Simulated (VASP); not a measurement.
# Hg3Pd (Pm-3m) in VASP: a series of runs, part 2 of 2

VASP 6.6.1.

## Step 3: Single point, PBEsol

This run uses another cell than the first one, of 22.45 Å³/atom.

The input, INCAR:

```
PREC = Accurate
ENCUT = 500
EDIFF = 1E-6
ISMEAR = 1
SIGMA = 0.1
LREAL = F
LASPH = T
NELM = 120
ALGO = Normal
ISIF = 2
LWAVE = F
LCHARG = T
GGA = PS
LELF = T
LVHAR = T
NBANDS = 31
GGA_COMPAT = F
```

The input, KPOINTS:

```
Automatic mesh
0
Gamma
  5 5 5
```

The input, POSCAR:

```
Hg3Pd
1.0
    4.4783757051      0.0000000000      0.0000000000
    0.0000000000      4.4783757051      0.0000000000
    0.0000000000      0.0000000000      4.4783757051
Hg Pd
3 1
Direct
    0.5000000000      0.0000000000      0.5000000000
    0.0000000000      0.5000000000      0.5000000000
    0.5000000000      0.5000000000      0.0000000000
    0.0000000000      0.0000000000      0.0000000000
```

Potentials or basis: VASP PAW PBE potentials, release 64 (Hg, Pd).

Command:

```console
$ cat potpaw_PBE.64/Hg/POTCAR potpaw_PBE.64/Pd/POTCAR > POTCAR
$ mpirun -np 1 vasp_std > vasp.out
```

OUTCAR:

```text
PREC = Accurate
   ENCUT = 500
   EDIFF = 1E-6
   ISMEAR = 1
   LREAL = F
   LASPH = T
   NELM = 120
   ISIF = 2
   GGA = PS

 ion  position               nearest neighbor table
   1  0.500  0.000  0.500-   2 3.17   3 3.17   4 3.17   3 3.17   4 3.17   2 3.17   3 3.17   3 3.17
                             2 3.17   4 3.17   4 3.17   2 3.17
   2  0.000  0.500  0.500-   1 3.17   3 3.17   4 3.17   3 3.17   4 3.17   1 3.17   4 3.17   4 3.17
                             1 3.17   3 3.17   3 3.17   1 3.17
   3  0.500  0.500  0.000-   1 3.17   2 3.17   4 3.17   1 3.17   2 3.17   1 3.17   4 3.17   1 3.17
                             2 3.17   4 3.17   2 3.17   4 3.17
   4  0.000  0.000  0.000-   1 3.17   2 3.17   3 3.17   1 3.17   2 3.17   2 3.17   3 3.17   2 3.17
                             1 3.17   3 3.17   1 3.17   3 3.17

  LATTYP: Found a simple cubic cell.
 ALAT       =     4.4783757051

  Lattice vectors:

 A1 = (   4.4783757051,   0.0000000000,   0.0000000000)
 A2 = (   0.0000000000,   4.4783757051,   0.0000000000)
 A3 = (   0.0000000000,   0.0000000000,   4.4783757051)

Analysis of symmetry for initial positions (statically):
=====================================================================
 Subroutine PRICEL returns:
[... 164 lines left out ...]
 cond. band min:       3.3960332481   @ k =   0.4000   0.4000   0.2000
 fundamental gap:      0.1096044394
 Fermi energy:         3.3136809231

 k-point     1 :       0.0000    0.0000    0.0000
  band No.  band energies     occupation
      1      -5.4160      2.00000
      2      -4.4594      2.00000
      3      -4.3652      2.00000
      4      -4.3652      2.00000
      5      -4.3652      2.00000
      6      -4.1136      2.00000
[... 329 lines left out ...]
     30      14.8647      0.00000
     31      15.7425      0.00000

------------------------ aborting loop because EDIFF is reached ----------------------------------------

  FORCE on cell =-STRESS in cart. coord.  units (eV):
  Direction    XX          YY          ZZ          XY          YZ          ZX
  --------------------------------------------------------------------------------------
  -------------------------------------------------------------------------------------
  Total       -4.8393364     -4.8393364     -4.8393364     -0.0000000     -0.0000000      0.0000000
  in kB      -86.3246479    -86.3246479    -86.3246479     -0.0000000     -0.0000000      0.0000000
  external PRESSURE =     -86.3246479 kB  Pullay stress =       0.0000000 kB

 VOLUME and BASIS-vectors are now :
 -----------------------------------------------------------------------------
  energy-cutoff  :      500.00
  volume of cell :       89.82
      direct lattice vectors                 reciprocal lattice vectors
     4.478375705  0.000000000  0.000000000     0.223295245  0.000000000  0.000000000
     0.000000000  4.478375705  0.000000000     0.000000000  0.223295245  0.000000000
     0.000000000  0.000000000  4.478375705     0.000000000  0.000000000  0.223295245

 POSITION                                       TOTAL-FORCE (eV/Angst)
 -----------------------------------------------------------------------------------
      2.23919      0.00000      2.23919         0.000000      0.000000      0.000000
      0.00000      2.23919      2.23919         0.000000      0.000000      0.000000
      2.23919      2.23919      0.00000         0.000000      0.000000      0.000000
      0.00000      0.00000      0.00000         0.000000      0.000000      0.000000
 -----------------------------------------------------------------------------------
    total drift:                                0.000000      0.000000      0.000000

  FREE ENERGIE OF THE ION-ELECTRON SYSTEM (eV)
  ---------------------------------------------------
  free  energy   TOTEN  =        -7.2278131775 eV

  energy  without entropy=       -7.2280509757  energy(sigma->0) =       -7.22789244
```

OSZICAR:

```text
N       E                     dE             d eps       ncg     rms          rms(c)
DAV:   1     0.354160405015E+03    0.35416E+03   -0.22470E+04   620   0.139E+03
DAV:   2     0.193485795643E+01   -0.35223E+03   -0.33309E+03   655   0.363E+02
DAV:   3    -0.784545279915E+01   -0.97803E+01   -0.97072E+01   732   0.677E+01
DAV:   4    -0.789191053598E+01   -0.46458E-01   -0.46447E-01   676   0.418E+00
DAV:   5    -0.789255917052E+01   -0.64863E-03   -0.64863E-03   725   0.537E-01    0.700E+00
DAV:   6    -0.736229213666E+01    0.53027E+00   -0.30615E+00   684   0.153E+01    0.731E+00
DAV:   7    -0.725430057844E+01    0.10799E+00   -0.81126E-01   655   0.525E+00    0.399E+00
DAV:   8    -0.723011374700E+01    0.24187E-01   -0.93639E-02   655   0.209E+00    0.164E+00
DAV:   9    -0.722790841174E+01    0.22053E-02   -0.14978E-02   683   0.108E+00    0.149E-01
DAV:  10    -0.722780637727E+01    0.10203E-03   -0.40127E-04   670   0.113E-01    0.750E-02
DAV:  11    -0.722781299836E+01   -0.66211E-05   -0.55902E-05   718   0.565E-02    0.655E-03
DAV:  12    -0.722781317749E+01   -0.17913E-06   -0.25186E-06   535   0.120E-02
   1 F= -.72278132E+01 E0= -.72278924E+01  d E =0.237798E-03
```

stdout:

```text
POSCAR found type information on POSCAR HgPd
 POSCAR found :  2 types and       4 ions
 scaLAPACK will be used
 -----------------------------------------------------------------------------
|                                                                             |
|                                                                             |
|     You enforced a specific xc type in the INCAR file but a different       |
|     I HOPE YOU KNOW WHAT YOU ARE DOING!                                     |
|                                                                             |
 -----------------------------------------------------------------------------

 LDA part: xc-table for (Slater+PW92), standard interpolation
 POSCAR, INCAR and KPOINTS ok, starting setup
 FFT: planning ... GRIDC
 FFT: planning ... GRID_SOFT
 FFT: planning ... GRID
 WAVECAR not read
 entering main loop
```

Wall time 22 s (1 thread of Intel Xeon 8481C, shared host); peak memory 0.21 GiB.

What came out:

| Property | Result |
| --- | --- |
| Free energy | -7.2278 eV |
| Pressure | -8.6 GPa |
| Band gap on the k mesh | zero (bands 23 and 24 overlap by 1.94 eV) |

Levels at points of the mesh, in eV from the Fermi level:
```
           k point  band 19  band 20  band 21  band 22  band 23  band 24  band 25  band 26  band 27  band 28
(0.00, 0.00, 0.00)    -1.37    -1.37    -1.37     0.34     0.34     0.34     1.45     1.45     4.29     7.53
```

Caveat: the cell stands under tension; the PAW data sets were made with another functional, which shifts forces and pressure a little; spin-orbit coupling is left out, which moves the levels of the heavy elements.

The gap in the log of VASP goes by the Fermi energy; the results here count the filled bands.